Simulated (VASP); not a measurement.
# CrSBr: structure and properties in VASP, part 3 of 3

What structure and properties does PBEsol + U give CrSBr, and how near are they to the measured ones? The start is a computed cell from the Materials Project.

VASP 6.6.1, plane waves and PAW; the level of theory is named at each step.

Still holding for the runs below: The magnetic order is the lowest of the few collinear ones that converged above; longer or canted patterns were not tried.

So far, gap on the k-mesh (eV): step 2 (magnetic order: ferromagnetic) 0.787; step 8 (full relaxation (PBEsol + U)) 0.775; step 9 (second relaxation) 0.775; step 10 (single point with fields (PBEsol + U)) 0.775; step 12 (total and projected DOS (PBEsol + U)) 0.763. The relaxed cell has a, b, c = 3.523, 4.746, 8.162 Å (conventional setting).

## 14. Optical spectrum (PBEsol + U)

LOPTICS sums transitions from filled to empty bands. The mesh is finer than in the run before. NBANDS is raised for it.

INCAR reads:

```
SYSTEM = CrSBr
PREC = Accurate
ENCUT = 400
EDIFF = 1E-06
NELM = 100
ISMEAR = 0
SIGMA = 0.05
LREAL = .FALSE.
ALGO = Normal
GGA = PS
NBANDS = 73
ISPIN = 2
MAGMOM = 3.099 3.099 -0.174 -0.174 -0.041 -0.041
LDAU = .TRUE.
LDAUTYPE = 2
LDAUL = 2 -1 -1
LDAUU = 3 0 0
LDAUJ = 0 0 0
LDAUPRINT = 1
LASPH = .TRUE.
LMAXMIX = 4
LORBIT = 11
LWAVE = .FALSE.
LCHARG = .FALSE.
KPAR = 8
LOPTICS = .TRUE.
NEDOS = 1500
CSHIFT = 0.1
```

POSCAR reads:

```
CrSBr
1.0
    3.5226673559      0.0000000000      0.0000000000
    0.0000000000      4.7456466027      0.0000000000
    0.0000000000      0.0000000000      8.1620163110
Cr S Br
2 2 2
Direct
    0.5000000000      0.0000000000      0.8750722709
    0.0000000000      0.5000000000      0.1249277291
    0.5000000000      0.5000000000      0.9263522562
    0.0000000000      0.0000000000      0.0736477438
    0.0000000000      0.0000000000      0.6569807454
    0.5000000000      0.5000000000      0.3430192546
```

KPOINTS reads:

```
Automatic mesh
0
Gamma
8 6 4
0 0 0
```

PAW data sets: Cr_pv, S and Br (PBE family, release 64).

On the command line:

```
> mpirun -np 8 vasp_std
```

Run time: 53 s. Hardware: 8 MPI ranks of Intel Xeon 6975P-C (Granite Rapids), shared host; peak memory 9.8 GiB.

These are independent-particle spectra without excitons or local fields, and fine structure depends on the mesh and on CSHIFT.

Numbers from this step:

```yaml
bands: 73
irreducible_k_points: 60
fermi_energy: 3.024 eV
pressure: -0.03958 GPa
gap_on_the_k_mesh: 0.7632 eV
least_direct_gap_on_the_k_mesh: 0.8269 eV
```

The imaginary dielectric function has structure finer than the step of the table below, so its rows give means over 1 eV, whole bins alone (the curve runs from 0 to 25.0 eV). Peaks (eV: height): xx 3.9: 9.01, 9.2: 4.55; yy 1.0: 22.7, 2.2: 6.86, 3.5: 8.76; zz 2.4: 4.88, 4.3: 6.31, 8.3: 4.65, 10.3: 4.98.

Table of imaginary dielectric function by photon energy; means over each step:

```csv
photon energy (eV),xx,yy,zz
1,0.354,14.0,0.177
2,3.01,5.58,2.34
3,7.56,5.85,4.45
4,8.19,6.60,5.52
5,5.44,3.53,5.60
6,4.21,2.89,4.65
7,2.86,2.85,2.98
8,3.68,3.82,3.96
9,4.29,3.61,4.18
10,4.22,4.03,4.62
11,4.29,3.96,4.21
12,3.47,3.50,3.59
13,2.36,2.58,2.68
14,1.62,1.82,1.73
15,1.20,1.48,1.23
16,0.987,1.03,0.971
17,0.708,0.823,0.734
18,0.550,0.690,0.633
19,0.422,0.538,0.472
20,0.333,0.405,0.368
21,0.276,0.332,0.317
22,0.211,0.280,0.239
23,0.206,0.246,0.194
24,0.184,0.193,0.163
```

Table of real dielectric function by photon energy:

```csv
photon energy (eV),xx,yy,zz
0,8.17,17.1,6.91
1,8.89,16.4,7.39
2,12.2,5.79,9.78
3,8.65,5.87,6.56
4,3.31,1.34,5.86
5,1.12,1.49,2.51
6,1.08,1.46,1.53
7,1.87,2.31,1.73
8,1.80,2.13,3.02
9,1.87,1.80,1.83
10,0.979,1.48,1.32
11,-0.254,0.314,-0.229
12,-1.09,-0.697,-1.01
13,-1.09,-0.896,-1.11
14,-1.09,-0.790,-1.27
15,-0.848,-0.764,-0.863
16,-0.695,-0.653,-0.644
17,-0.480,-0.451,-0.441
18,-0.293,-0.288,-0.345
19,-0.189,-0.218,-0.198
20,-0.0584,-0.0831,-0.0541
21,0.0925,0.0409,0.0494
22,0.161,0.141,0.124
23,0.271,0.206,0.219
24,0.271,0.248,0.287
```

## 15. Core levels (PBEsol + U)

Core levels shift with the potential at each site, so they tell like atoms on unlike sites apart.

Changes to INCAR since step 14:

```diff
@@ -10,3 +10,3 @@
 GGA = PS
-NBANDS = 73
+NBANDS = 38
 ISPIN = 2
@@ -25,4 +25,2 @@
 KPAR = 8
-LOPTICS = .TRUE.
-NEDOS = 1500
-CSHIFT = 0.1
+ICORELEVEL = 1
```

POSCAR is that of step 14.

KPOINTS reads:

```
Automatic mesh
0
Gamma
6 4 3
0 0 0
```

On the command line:

```
> mpirun -np 8 vasp_std
```

Wall time 15 s (8 MPI ranks); peak memory 2.7 GiB.

These are scalar-relativistic Kohn-Sham levels of the ground state, with no core hole, so they are not binding energies.

Numbers from this step:

```yaml
bands: 38
irreducible_k_points: 24
free_energy_toten: -33.58 eV
fermi_energy: 3.087 eV
pressure: -0.009066 GPa
conduction_bottom_at_k: 0.5, 0, 0
least_direct_gap_at_k: 0, 0, 0
gap_on_the_k_mesh: 0.7753 eV
least_direct_gap_on_the_k_mesh: 0.8557 eV
```

Kohn-Sham core levels. Core levels, by row:

```csv
atom,shell,level below the valence-band top (eV)
Cr1,1s,5878
Cr1,2s,665.3
Cr1,2p,558.7
Cr1,3s,71.2
Cr2,1s,5878
Cr2,2s,665.3
Cr2,2p,558.7
Cr2,3s,71.2
S3,1s,2399
S3,2s,204.9
S3,2p,149.7
S4,1s,2399
S4,2s,204.9
S4,2p,149.7
Br5,1s,13309
Br5,2s,1726
Br5,2p,1521
Br5,3s,231.3
Br5,3p,166.7
Br5,3d,59.96
Br6,1s,13309
Br6,2s,1726
Br6,2p,1521
Br6,3s,231.3
Br6,3p,166.7
Br6,3d,59.96
```

Atoms of one element give levels within 0.1 eV of each other.

## 16. Bands along the symmetry lines (PBEsol + U + SOC)

This step: PBEsol, DFT+U (Cr d 3 eV), spin-orbit coupling, spin-polarised from a ferromagnetic start; plane waves and PAW (Cr_pv, S, Br) (VASP 6.6.1).

The mesh alone shows little of the dispersion and can miss band extrema, so KPOINTS_OPT adds a path through the symmetry points after the self-consistent cycle. Spin-orbit coupling needs spinors and the noncollinear program, where each band holds one electron.

INCAR reads:

```
SYSTEM = CrSBr
PREC = Accurate
ENCUT = 400
EDIFF = 1E-06
NELM = 100
ISMEAR = 0
SIGMA = 0.05
LREAL = .FALSE.
ALGO = Normal
GGA = PS
LNONCOLLINEAR = .TRUE.
MAGMOM = 0 0 3.099 0 0 3.099 0 0 -0.174 0 0 -0.174 0 0 -0.041 0 0 -0.041
NBANDS = 62
GGA_COMPAT = .FALSE.
LASPH = .TRUE.
LSORBIT = .TRUE.
LORBMOM = .TRUE.
ISYM = -1
LDAU = .TRUE.
LDAUTYPE = 2
LDAUL = 2 -1 -1
LDAUU = 3 0 0
LDAUJ = 0 0 0
LDAUPRINT = 1
LMAXMIX = 4
LORBIT = 11
LWAVE = .FALSE.
LCHARG = .FALSE.
KPAR = 4
NCORE = 2
```

POSCAR is that of step 15.

KPOINTS reads:

```
Automatic mesh
0
Gamma
5 4 2
0 0 0
```

KPOINTS_OPT reads:

```
Line mode
16
Line-mode
Reciprocal
  0.00000000   0.00000000   0.00000000 GAMMA
  0.50000000   0.00000000   0.00000000 X

  0.50000000   0.00000000   0.00000000 X
  0.50000000   0.50000000   0.00000000 S

  0.50000000   0.50000000   0.00000000 S
  0.00000000   0.50000000   0.00000000 Y

  0.00000000   0.50000000   0.00000000 Y
  0.00000000   0.00000000   0.00000000 GAMMA

  0.00000000   0.00000000   0.00000000 GAMMA
  0.00000000   0.00000000   0.50000000 Z

  0.00000000   0.00000000   0.50000000 Z
  0.50000000   0.00000000   0.50000000 U

  0.50000000   0.00000000   0.50000000 U
  0.50000000   0.50000000   0.50000000 R

  0.50000000   0.50000000   0.50000000 R
  0.00000000   0.50000000   0.50000000 T

  0.00000000   0.50000000   0.50000000 T
  0.00000000   0.00000000   0.50000000 Z

  0.00000000   0.50000000   0.00000000 Y
  0.00000000   0.50000000   0.50000000 T

  0.50000000   0.00000000   0.50000000 U
  0.50000000   0.00000000   0.00000000 X

  0.50000000   0.50000000   0.00000000 S
  0.50000000   0.50000000   0.50000000 R
```

On the command line:

```
> mpirun -np 8 vasp_ncl
```

Elapsed: 3 min, on 8 MPI ranks; peak memory 3.9 GiB; 23 min of CPU time.

This step gave:

```yaml
scf_cycles: 42
bands: 62
irreducible_k_points: 40
free_energy_toten: -33.65 eV
fermi_energy: 3.198 eV
pressure: 0.02613 GPa
moment_of_the_cell_from_the_last_line_of_the_log: 0.0011, -1.00e-4, 6.000 μB
least_gap_on_mesh_and_path: 0.7225 eV
least_direct_gap_on_mesh_and_path: 0.7947 eV
conduction_bottom_at_k: 0.4667, 0, 0
least_direct_gap_at_k: 0, 0, 0.1667
```

Spin moment in the PAW sphere by atom:

```csv
atom,x (μB),y (μB),z (μB),size
Cr1,0.00,0.00,3.10,3.10
Cr2,0.00,0.00,3.10,3.10
S3,0.00,0.00,-0.17,0.17
S4,0.00,0.00,-0.17,0.17
Br5,0.00,0.00,-0.04,0.04
Br6,0.00,0.00,-0.04,0.04
```

Orbital moment by atom:

```csv
atom,x (μB),y (μB),z (μB),size
Cr1,0.0000,0.0000,-0.0170,0.0170
Cr2,0.0000,0.0000,-0.0170,0.0170
S3,0.0000,0.0000,0.0010,0.0010
S4,0.0000,0.0000,0.0010,0.0010
Br5,0.0000,0.0000,-0.0020,0.0020
Br6,0.0000,0.0000,-0.0020,0.0020
```

On-site spin-orbit energy by atom:

```csv
atom,on-site spin-orbit energy (eV)
Cr1,-0.0216
Cr2,-0.0216
S3,-0.0017
S4,-0.0017
Br5,-0.0550
Br6,-0.0550
```

The electronic bands at the labelled points (eV, zero at the valence-band top; v1 is the highest filled band, c1 the lowest empty one):

```csv
point,v4,v3,v2,v1,c1,c2,c3,c4
Γ,-0.33,-0.25,-0.16,0.00,0.81,0.86,2.13,2.16
0.47 of the way,-0.94,-0.92,-0.71,-0.15,0.80,0.85,1.71,1.78
X,-1.42,-1.42,-0.78,-0.78,0.73,0.73,2.13,2.13
0.53 of the way,-1.42,-1.42,-0.99,-0.99,1.91,1.91,2.20,2.20
S,-1.46,-1.46,-1.04,-1.04,2.25,2.25,2.78,2.78
0.53 of the way,-1.07,-1.07,-0.82,-0.82,1.73,1.73,2.91,2.91
Y,-0.84,-0.84,-0.70,-0.70,2.36,2.36,2.39,2.39
0.47 of the way,-0.88,-0.76,-0.57,-0.32,1.66,2.23,2.31,2.38
Γ,-0.33,-0.25,-0.16,0.00,0.81,0.86,2.13,2.16
0.47 of the way,-0.39,-0.31,-0.21,-0.05,0.75,0.90,2.17,2.20
Z,-0.43,-0.26,-0.26,-0.16,0.73,0.92,2.22,2.26
0.47 of the way,-0.85,-0.57,-0.40,-0.36,0.85,0.86,1.33,1.67
U,-1.44,-1.44,-0.74,-0.74,0.73,0.73,2.11,2.11
0.53 of the way,-1.28,-1.28,-0.98,-0.98,1.85,1.85,2.18,2.18
R,-1.37,-1.37,-1.09,-1.09,2.09,2.09,2.67,2.67
0.47 of the way,-1.06,-1.06,-0.89,-0.89,1.85,1.85,2.94,2.94
T,-0.64,-0.64,-0.59,-0.59,2.35,2.35,2.41,2.41
0.53 of the way,-0.70,-0.70,-0.39,-0.30,1.42,2.29,2.30,2.38
Z,-0.43,-0.26,-0.26,-0.16,0.73,0.92,2.22,2.26
jump to Y,-0.84,-0.84,-0.70,-0.70,2.36,2.36,2.39,2.39
0.53 of the way,-0.75,-0.74,-0.66,-0.66,2.36,2.36,2.40,2.40
T,-0.64,-0.64,-0.59,-0.59,2.35,2.35,2.41,2.41
jump to U,-1.44,-1.44,-0.74,-0.74,0.73,0.73,2.11,2.11
0.47 of the way,-1.43,-1.43,-0.76,-0.76,0.73,0.73,2.12,2.12
X,-1.42,-1.42,-0.78,-0.78,0.73,0.73,2.13,2.13
jump to S,-1.46,-1.46,-1.04,-1.04,2.25,2.25,2.78,2.78
```

Of the projections kept (Cr, S, Br), the largest for each band there; the rest of the weight can lie on other orbitals:

```csv
point,v4,v3,v2,v1,c1,c2,c3,c4
Γ,S 0.66,Br 0.49,S 0.60,S 0.45,Cr 0.80,Cr 0.83,Cr 0.61,Cr 0.92
X,Br 0.56,Br 0.56,Br 0.51,Br 0.51,Cr 0.87,Cr 0.87,Cr 0.69,Cr 0.69
S,Br 0.67,Br 0.67,Cr 0.57,Cr 0.57,Cr 0.68,Cr 0.68,Cr 0.63,Cr 0.63
Y,Cr 0.52,Cr 0.52,Cr 0.39,Cr 0.39,Cr 0.73,Cr 0.72,Cr 0.78,Cr 0.78
Γ,S 0.66,Br 0.49,S 0.60,S 0.45,Cr 0.80,Cr 0.83,Cr 0.61,Cr 0.92
Z,S 0.45,S 0.53,S 0.63,Br 0.46,Cr 0.91,Cr 0.77,Cr 0.60,Cr 0.87
```

The gap moves by -0.05 eV against PBEsol, DFT+U (Cr d 3 eV), spin-polarised from a ferromagnetic start, which ran on another mesh.

On this path the gap is indirect, 0.72 eV, with the valence top at Γ and the conduction bottom between Γ and X. The least direct gap is 0.79 eV.

## 17. What came out

```
relaxed volume                                             : 22.74 Å³/atom
relaxed conventional cell a, b, c                          : 3.523, 4.746, 8.162 Å
space group after relaxing, within 0.02 Å                  : Pmmn (No. 59)
moment of the cell (8×6×4 mesh)                            : 6 μB
largest site moment (8×6×4 mesh)                           : 3.10 μB on Cr1
band gap                                                   : 0.772 eV, indirect (least direct gap of that run 0.836 eV)
gap among the points of the DOS mesh alone, an upper bound : 0.763 eV
highest zone-centre mode                                   : 360 cm⁻¹
strongest peak of ε2, mean over directions                 : 1.03 eV
ε1 at zero frequency, no local fields, mean                : 10.7
shallowest level of the frozen cores                       : Br5 3d, 60.0 eV deep
band gap (PBEsol + U + SOC)                                : 0.723 eV, indirect (least direct gap of that run 0.795 eV)
```

What this shows: With PBEsol + U, CrSBr relaxes to 22.74 Å³/atom in space group Pmmn, has an indirect gap of 0.772 eV and keeps moments of up to 3.10 μB (8×6×4 mesh). Band structure (PBEsol + U), spin down: The path shows a direct gap of 2.37 eV (valence top at Γ, conduction bottom at Γ). Zone-centre phonons (PBEsol + U): The highest mode in this list at Γ, 360.2 cm⁻¹, is mostly motion of S (88 % of the kinetic energy). Bands along the symmetry lines (PBEsol + U + SOC): Of the orbital moment by atom, the largest in size is 0.0170 μB, on Cr1. Bands along the symmetry lines (PBEsol + U + SOC): On this path the gap is indirect, 0.72 eV, with the valence top at Γ and the conduction bottom between Γ and X. The least direct gap is 0.79 eV. Semilocal functionals usually underestimate gaps. Only a few collinear orders were tried, on the cell as listed. The runs after the search are ferromagnetic, while the crystal orders antiferromagnetically, so what depends on the order belongs to another state. Modes at Γ alone can't show that the crystal is stable at other wave vectors, and the LO-TO splitting is not included. The bonds form layers, and without a dispersion term the spacing between them, and what depends on it, is unreliable. No search among competing phases was made, and a listed structure need not be the one stable at ambient conditions. All values are for a static lattice at zero temperature.

Calculation against experiment:

| quantity | measured | PBEsol, DFT+U | PBEsol, DFT+U, spin-orbit coupling |
| --- | --- | --- | --- |
| lattice constant a (Å) | 3.51069 | 3.523 (+0.3 %) | - |
| lattice constant b (Å) | 4.74623 | 4.746 (-0.0 %) | - |
| lattice constant c (Å) | 7.9162 | 8.162 (+3.1 %) | - |
| band gap (direct gap) (eV) | 1.2 | 0.84 (-0.36 eV) | 0.79 (-0.41 eV) |
| moment of Cr (spin part, within the PAW sphere) (μB) | 3.09 | 3.10 (+0.5 %) | - |

Measured values from arxiv:2211.12939 (2022), arxiv:2303.17926 (2023) and arxiv:2203.11785 (2022).

How well it matches: The lattice constant a is off by +0.3 %. The lattice constant b matches within 0.05 %. The lattice constant c is off by +3.1 %. For the band gap, of the levels listed nearest comes PBEsol, DFT+U (-0.36 eV) and farthest PBEsol, DFT+U, spin-orbit coupling (-0.41 eV). A U picked for its result is no test. Local and semilocal functionals usually give gaps below the measured ones. An optical gap can lie under the band gap by the exciton's binding. Zero-point and thermal motion shift the measured gap. The moment of Cr is off by +0.5 %. For lattice constants the calculation has a static lattice, without zero-point motion or thermal expansion (measured at up to 10 K).

[Lines on the potential files, build, host, timing and source positions are cut from VASP's logs without a mark.]

[Logs are printed without paths, hosts, clocks, repeated set-up lines and the standing remarks that a program may print on its own settings, such as how far it seeks lower states.]

[Hosts, paths, dates, database ids (printed as entryN), source tags and the programs' standing remarks are cut or masked in the printed files.]

[A measured line is paired with the nearest computed mode of its activity, which favours agreement.]

[In band tables of VASP the shares of atoms and orbitals are scaled to a sum of 1 inside the atoms' spheres.]
